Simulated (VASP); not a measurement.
# Gap of GaS, level by level

Aim: compute the gap of GaS from the cheapest level upwards and hold each value against experiment. The levels: LDA, PBEsol, PBE, TB-mBJ, HSE06, B3LYP and PBE + SOC. LASPH is on for some levels and off for others; the table marks which. The start is a cell from a database of measured crystal structures.

Method: LDA; plane waves and PAW (Ga_d, S), in the first sound run; inputs show where later runs differ, in VASP 6.6.1.

Experimental background.

For GaS, 2H beta layered hexagonal (layered crystal grown by chemical vapour transport with I2, 300 K), “Photoelectric Properties of GaS1−xSex (0 ≤ x ≤ 1) Layered Crystals” (2024, pmc:11054839) gives, by optical absorption, Tauc plot: band gap (indirect gap from Tauc plot) 2.58 eV [Tauc extrapolation of room-temperature absorption; excitonic effects not separated].

## 1. Starting point

It takes space group P6_3/mmc (No. 194, hexagonal). Conventional cell: a = 3.585 Å, b = 3.585 Å, c = 15.500 Å, α = 90.00°, β = 90.00°, γ = 120.00°. Nearest to Ga lie 3 S at 2.34 Å and 1 Ga at 2.48 Å. S has 3 Ga at 2.34 Å nearest. Farther neighbours and most contacts between anions are not listed.

## 2. Bands with LDA, k 5×5×1

The mesh alone shows little of the dispersion and can miss band extrema, so KPOINTS_OPT adds a path through the symmetry points after the self-consistent cycle. LDA, the lowest rung, knows the local density alone.

The input, INCAR:

```
SYSTEM = GaS
PREC = Accurate
ENCUT = 400
EDIFF = 1E-06
NELM = 100
ISMEAR = 0
SIGMA = 0.02
LREAL = .FALSE.
ALGO = Normal
GGA = CA
NBANDS = 59
LORBIT = 11
LWAVE = .FALSE.
LCHARG = .FALSE.
KPAR = 2
NCORE = 4
```

The input, POSCAR:

```
GaS
1.0
    3.5850000000      0.0000000000      0.0000000000
   -1.7925000000      3.1047010726      0.0000000000
    0.0000000000      0.0000000000     15.5000000000
Ga S
4 4
Direct
    0.3333333333      0.6666666667      0.1700000000
    0.6666666667      0.3333333333      0.6700000000
    0.3333333333      0.6666666667      0.3300000000
    0.6666666667      0.3333333333      0.8300000000
    0.3333333333      0.6666666667      0.6000000000
    0.6666666667      0.3333333333      0.1000000000
    0.3333333333      0.6666666667      0.9000000000
    0.6666666667      0.3333333333      0.4000000000
```

The input, KPOINTS:

```
Automatic mesh
0
Gamma
5 5 1
0 0 0
```

The input, KPOINTS_OPT:

```
Line mode
12
Line-mode
Reciprocal
  0.00000000   0.00000000   0.00000000 GAMMA
  0.50000000   0.00000000   0.00000000 M

  0.50000000   0.00000000   0.00000000 M
  0.33333333   0.33333333   0.00000000 K

  0.33333333   0.33333333   0.00000000 K
  0.00000000   0.00000000   0.00000000 GAMMA

  0.00000000   0.00000000   0.00000000 GAMMA
  0.00000000   0.00000000   0.50000000 A

  0.00000000   0.00000000   0.50000000 A
  0.50000000   0.00000000   0.50000000 L

  0.50000000   0.00000000   0.50000000 L
  0.33333333   0.33333333   0.50000000 H

  0.33333333   0.33333333   0.50000000 H
  0.00000000   0.00000000   0.50000000 A

  0.50000000   0.00000000   0.50000000 L
  0.50000000   0.00000000   0.00000000 M

  0.33333333   0.33333333   0.00000000 K
  0.33333333   0.33333333   0.50000000 H
```

PAW data sets: Ga_d and S (PBE family, release 64).

Run with:

```bash
mpirun -np 8 vasp_std
```

Numbers of over 12 decimals in the logs are rounded to 6 here.

The log of the run:

```text
[banner, memory and clock lines left out]
running    8 mpi-ranks, on    1 nodes
 distrk:  each k-point on    4 cores,    2 groups
 distr:  one band on    4 cores,    1 groups

 POSCAR found type information on POSCAR GaS
 POSCAR found :  2 types and       8 ions
|                                                                             |
|               ----> ADVICE to this user running VASP <----                  |
|                                                                             |
|     You enforced a specific xc type in the INCAR file but a different       |
|     [... a line on the potential file left out ...]
|     I HOPE YOU KNOW WHAT YOU ARE DOING!                                     |
|                                                                             |

 LDA part: xc-table for (Slater(with rela. corr.)+CA(PZ))
 , standard interpolation
 POSCAR, INCAR and KPOINTS ok, starting setup
 FFT: planning ... GRIDC
 FFT: planning ... GRID_SOFT
 FFT: planning ... GRID
 WAVECAR not read
 entering main loop
       N       E                     dE             d eps       ncg     rms          rms(c)
DAV:   1     0.677478981995E+03    0.67748E+03   -0.27491E+04   665   0.163E+03
DAV:   2     0.863005438646E+02   -0.59118E+03   -0.54065E+03   630   0.475E+02
DAV:   3    -0.309816868964E+02   -0.11728E+03   -0.11267E+03   724   0.150E+02
DAV:   4    -0.391873571427E+02   -0.82057E+01   -0.81108E+01   748   0.418E+01
DAV:   5    -0.395074446995E+02   -0.32009E+00   -0.31955E+00   812   0.786E+00    0.117E+01
DAV:   6    -0.385774459426E+02    0.93000E+00   -0.11429E+00   929   0.164E+01    0.756E+00
DAV:   7    -0.384552695462E+02    0.12218E+00   -0.82485E-01   732   0.433E+00    0.107E+00
DAV:   8    -0.384484879255E+02    0.67816E-02   -0.16289E-01   745   0.324E+00    0.103E+00
DAV:   9    -0.384483402736E+02    0.14765E-03   -0.19314E-02   812   0.912E-01    0.251E-01
DAV:  10    -0.384479618545E+02    0.37842E-03   -0.27440E-03   817   0.290E-01    0.189E-01
DAV:  11    -0.384479487064E+02    0.13148E-04   -0.45140E-04   692   0.853E-02    0.216E-02
DAV:  12    -0.384479479219E+02    0.78448E-06   -0.61568E-05   788   0.444E-02    0.231E-02
DAV:  13    -0.384479492224E+02   -0.13005E-05   -0.10380E-05   756   0.157E-02    0.636E-03
DAV:  14    -0.384479490540E+02    0.16845E-06   -0.24933E-06   524   0.162E-02
   1 F= -.38447949E+02 E0= -.38447949E+02  d E =-.441704E-20
 Start KPOINTS_OPT (optional k-point list driver)
k-point batch [1-5\108]
       N       E                     dE             ncg
DAV:   1     0.112522847124E+04    0.24209E+03      689
DAV:   2    -0.182560306690E+04   -0.29508E+04      622
DAV:   3    -0.244035074409E+04   -0.61475E+03      748
DAV:   4    -0.248499730319E+04   -0.44647E+02      724
DAV:   5    -0.248681207381E+04   -0.18148E+01      852
DAV:   6    -0.248687163356E+04   -0.59560E-01      780
DAV:   7    -0.248687271977E+04   -0.10862E-02      884
DAV:   8    -0.248687274112E+04   -0.21348E-04      780
DAV:   9    -0.248687274137E+04   -0.25215E-06      572
[...]
k-point batch [106-108\108]
       N       E                     dE             ncg
DAV:   1     0.544893507149E+04   -0.69607E+04      413
DAV:   2     0.371553908809E+04   -0.17334E+04      378
DAV:   3     0.338659456077E+04   -0.32894E+03      412
DAV:   4     0.336516302279E+04   -0.21432E+02      476
DAV:   5     0.336440436358E+04   -0.75866E+00      476
DAV:   6     0.336437418262E+04   -0.30181E-01      516
DAV:   7     0.336437379183E+04   -0.39079E-03      492
DAV:   8     0.336437378318E+04   -0.86478E-05      492
DAV:   9     0.336437378309E+04   -0.93625E-07      316
```

Elapsed: 39 s, on 8 MPI ranks of Intel Xeon 6975P-C (Granite Rapids), shared host; peak memory 1.3 GiB.

Lines that name or quote the potential files are left out of all logs, and their timing lines are given in words.

From OUTCAR (step 2):

```text
ion  position               nearest neighbor table
   1  0.333  0.667  0.170-   6 2.34   6 2.34   6 2.34   3 2.48
   2  0.667  0.333  0.670-   5 2.34   5 2.34   5 2.34   4 2.48
   3  0.333  0.667  0.330-   8 2.34   8 2.34   8 2.34   1 2.48
   4  0.667  0.333  0.830-   7 2.34   7 2.34   7 2.34   2 2.48
   5  0.333  0.667  0.600-   2 2.34   2 2.34   2 2.34
   6  0.667  0.333  0.100-   1 2.34   1 2.34   1 2.34
   7  0.333  0.667  0.900-   4 2.34   4 2.34   4 2.34
   8  0.667  0.333  0.400-   3 2.34   3 2.34   3 2.34

  LATTYP: Found a hexagonal cell.
 ALAT       =     3.5850000000
 C/A-ratio  =     4.3235704324

 Subroutine GETGRP returns: Found 24 space group operations
 (whereof 12 operations were pure point group operations)

The static configuration has the point symmetry D_3d.
 The point group associated with its full space group is D_6h.

 Found      5 irreducible k-points:

   k-points           NKPTS =      5   k-points in BZ     NKDIM =      5   number of bands    NBANDS=     59

   dimension x,y,z NGX =    24 NGY =   24 NGZ =  108
   dimension x,y,z NGXF=    48 NGYF=   48 NGZF=  216

   ENCUT  =  400.0 eV  29.40 Ry    5.42 a.u.   5.85  5.85 25.28*2*pi/ulx,y,z

   NELECT =      76.0000    total number of electrons

 k-points in reciprocal lattice and weights: Automatic mesh
   0.00000000  0.00000000  0.00000000       0.040
   0.20000000  0.00000000  0.00000000       0.240
   0.40000000 -0.00000000  0.00000000       0.240
   0.20000000  0.20000000  0.00000000       0.240
   0.40000000  0.20000000  0.00000000       0.240

 average (electrostatic) potential at core
       1 -65.9741       2 -65.9741       3 -65.9741       4 -65.9741       5 -87.6927
       6 -87.6927       7 -87.6927       8 -87.6927

 E-fermi :   3.8574

 k-point     1 :       0.0000    0.0000    0.0000
  band No.  band energies     occupation
    ...
     34       2.2130      2.00000
     35       2.2130      2.00000
     36       2.3087      2.00000
     37       2.3087      2.00000
     38       3.7323      2.00000
     39       5.1604      0.00000
     40       5.9131      0.00000
     41       6.3774      0.00000
     42       6.5877      0.00000
     43       8.2689      0.00000
    ...

 k-point     2 :       0.2000    0.0000    0.0000
  band No.  band energies     occupation
    ...
     34       1.6829      2.00000
     35       1.6883      2.00000
     36       1.8413      2.00000
     37       2.6536      2.00000
     38       3.3877      2.00000
     39       6.3723      0.00000
     40       6.4338      0.00000
     41       6.5613      0.00000
     42       6.7269      0.00000
     43       8.3577      0.00000
    ...

 k-point     3 :       0.4000   -0.0000    0.0000
  band No.  band energies     occupation
    ...
     34       1.0420      2.00000
     35       1.2243      2.00000
     36       1.3827      2.00000
     37       1.9422      2.00000
     38       2.3494      2.00000
     39       5.2141      0.00000
     40       5.4542      0.00000
     41       5.7776      0.00000
     42       6.0605      0.00000
     43       7.4831      0.00000
    ...

  Total       -2.9242562     -2.9242562     -3.6999640      0.0000000      0.0000000      0.0000000
  in kB      -27.1572230    -27.1572230    -34.3611294      0.0000000      0.0000000      0.0000000
  external PRESSURE =     -29.5585251 kB  Pullay stress =       0.0000000 kB

  energy-cutoff  :      400.00
  volume of cell :      172.52
      direct lattice vectors                 reciprocal lattice vectors
     3.585000000  0.000000000  0.000000000     0.278940028  0.161046100  0.000000000
    -1.792500000  3.104701073  0.000000000     0.000000000  0.322092200  0.000000000
     0.000000000  0.000000000 15.500000000     0.000000000  0.000000000  0.064516129

 POSITION                                       TOTAL-FORCE (eV/Angst)
 -----------------------------------------------------------------------------------
     -0.00000      2.06980      2.63500        -0.000000     -0.000000      0.189490
      1.79250      1.03490     10.38500        -0.000000      0.000000      0.189490
     -0.00000      2.06980      5.11500        -0.000000     -0.000000     -0.189490
      1.79250      1.03490     12.86500         0.000000      0.000000     -0.189490
     -0.00000      2.06980      9.30000         0.000000     -0.000000      0.256108
      1.79250      1.03490      1.55000        -0.000000     -0.000000      0.256108
     -0.00000      2.06980     13.95000         0.000000      0.000000     -0.256108
      1.79250      1.03490      6.20000        -0.000000      0.000000     -0.256108
 -----------------------------------------------------------------------------------
    total drift:                               -0.000000      0.000000      0.000000

  FREE ENERGIE OF THE ION-ELECTRON SYSTEM (eV)
  ---------------------------------------------------
  free  energy   TOTEN  =       -38.4479490540 eV

  energy  without entropy=      -38.4479490540  energy(sigma->0) =      -38.44794905

 total charge
# of ion       s       p       d       tot
------------------------------------------
    1        0.880   0.762  10.017  11.659
    2        0.880   0.762  10.017  11.659
    3        0.880   0.762  10.017  11.659
    4        0.880   0.762  10.017  11.659
    5        1.338   2.341   0.000   3.679
    6        1.338   2.341   0.000   3.679
    7        1.338   2.341   0.000   3.679
    8        1.338   2.341   0.000   3.679
--------------------------------------------------
tot          8.870  12.415  40.067  61.351

[... 2 further parts left out ...]
```

Spin-orbit coupling is off here; it would split degenerate levels. The PAW data sets were made with PBE, though LDA sets exist; this is a small mismatch. At this level the cell is under a tension of 3.0 GPa, so at these settings it is away from equilibrium.

Numbers from this step:

```
SCF cycles                        : 14
electrons                         : 76
bands                             : 59
irreducible k-points              : 5
symmetry operations               : 24
free energy (TOTEN)               : -38.45 eV
Fermi energy                      : 3.857 eV
pressure                          : -2.956 GPa
metallic                          : no
least gap on mesh and path        : 1.428 eV
least direct gap on mesh and path : 1.428 eV
valence top at k                  : 0, 0, 0
conduction bottom at k            : 0, 0, 0
least direct gap at k             : 0, 0, 0
```

The electronic bands at the labelled points (eV, zero at the valence-band top; v1 is the highest filled band, c1 the lowest empty one):

```csv
point,v4,v3,v2,v1,c1,c2,c3,c4
Γ,-1.52,-1.42,-1.42,0.00,1.43,2.18,2.65,2.86
0.45 of the way,-2.16,-1.99,-1.05,-0.48,2.39,2.72,2.75,2.80
M,-2.60,-2.39,-2.27,-1.68,1.44,1.48,1.94,2.21
0.45 of the way,-2.75,-2.27,-2.22,-1.67,2.10,2.21,2.22,2.90
K,-2.39,-2.39,-2.00,-2.00,1.64,2.21,3.03,3.03
0.45 of the way,-2.90,-2.29,-1.00,-0.96,2.75,2.93,3.03,3.26
Γ,-1.52,-1.42,-1.42,0.00,1.43,2.18,2.65,2.86
0.45 of the way,-1.43,-1.43,-1.33,-0.22,1.58,2.13,2.66,2.82
A,-1.45,-1.45,-0.78,-0.78,1.91,1.91,2.73,2.73
0.55 of the way,-2.21,-2.21,-0.85,-0.85,2.21,2.21,2.60,2.60
L,-2.61,-2.61,-1.97,-1.97,1.64,1.64,1.88,1.88
0.45 of the way,-2.47,-2.47,-1.90,-1.90,2.15,2.15,2.52,2.52
H,-2.59,-2.59,-1.87,-1.87,1.88,1.88,2.92,2.92
0.45 of the way,-2.79,-2.79,-0.95,-0.95,2.89,2.89,3.11,3.11
A,-1.45,-1.45,-0.78,-0.78,1.91,1.91,2.73,2.73
jump to L,-2.61,-2.61,-1.97,-1.97,1.64,1.64,1.88,1.88
0.45 of the way,-2.62,-2.46,-2.16,-1.78,1.48,1.64,1.83,2.10
M,-2.60,-2.39,-2.27,-1.68,1.44,1.48,1.94,2.21
jump to K,-2.39,-2.39,-2.00,-2.00,1.64,2.21,3.03,3.03
0.55 of the way,-2.51,-2.51,-1.91,-1.91,1.71,2.08,2.96,2.96
H,-2.59,-2.59,-1.87,-1.87,1.88,1.88,2.92,2.92
```

Of the projections kept (Ga, S), the largest for each band there; the rest of the weight can lie on other orbitals:

```csv
point,v4,v3,v2,v1,c1,c2,c3,c4
Γ,S 0.81,S 0.83,S 0.83,S 0.74,Ga 0.53,S 0.52,Ga 0.71,Ga 0.71
M,S 0.75,S 0.83,Ga 0.56,Ga 0.53,Ga 0.56,Ga 0.73,Ga 0.58,Ga 0.65
K,S 0.85,S 0.85,Ga 0.66,Ga 0.66,Ga 0.63,Ga 0.53,Ga 0.66,Ga 0.66
Γ,S 0.81,S 0.83,S 0.83,S 0.74,Ga 0.53,S 0.52,Ga 0.71,Ga 0.71
A,S 0.83,S 0.83,S 0.68,S 0.68,S 0.52,S 0.52,Ga 0.71,Ga 0.71
L,S 0.81,S 0.81,Ga 0.55,Ga 0.55,Ga 0.61,Ga 0.61,Ga 0.66,Ga 0.66
```

Force by atom:

```csv
atom,x (eV/Å),y (eV/Å),z (eV/Å),size
Ga1,0.000,0.000,0.189,0.189
Ga2,0.000,0.000,0.189,0.189
Ga3,0.000,0.000,-0.189,0.189
Ga4,0.000,0.000,-0.189,0.189
S5,0.000,0.000,0.256,0.256
S6,0.000,0.000,0.256,0.256
S7,0.000,0.000,-0.256,0.256
S8,0.000,0.000,-0.256,0.256
```

The gap is 1.43 eV, direct at Γ. The gap lies -1.15 eV from the measured 2.58 eV, which is an indirect one, so the kind of gap is wrong too.

(Continued in part 2 of 4.)

[Lines on the potential files, build, host, timing and source positions are cut from VASP's logs without a mark.]

[Logs are printed without paths, hosts, clocks, repeated set-up lines and the standing remarks that a program may print on its own settings, such as how far it seeks lower states.]

[Hosts, paths, dates, database ids (printed as entryN), source tags and the programs' standing remarks are cut or masked in the printed files.]

[A measured line is paired with the nearest computed mode of its activity, which favours agreement.]

[In band tables of VASP the shares of atoms and orbitals are scaled to a sum of 1 inside the atoms' spheres.]
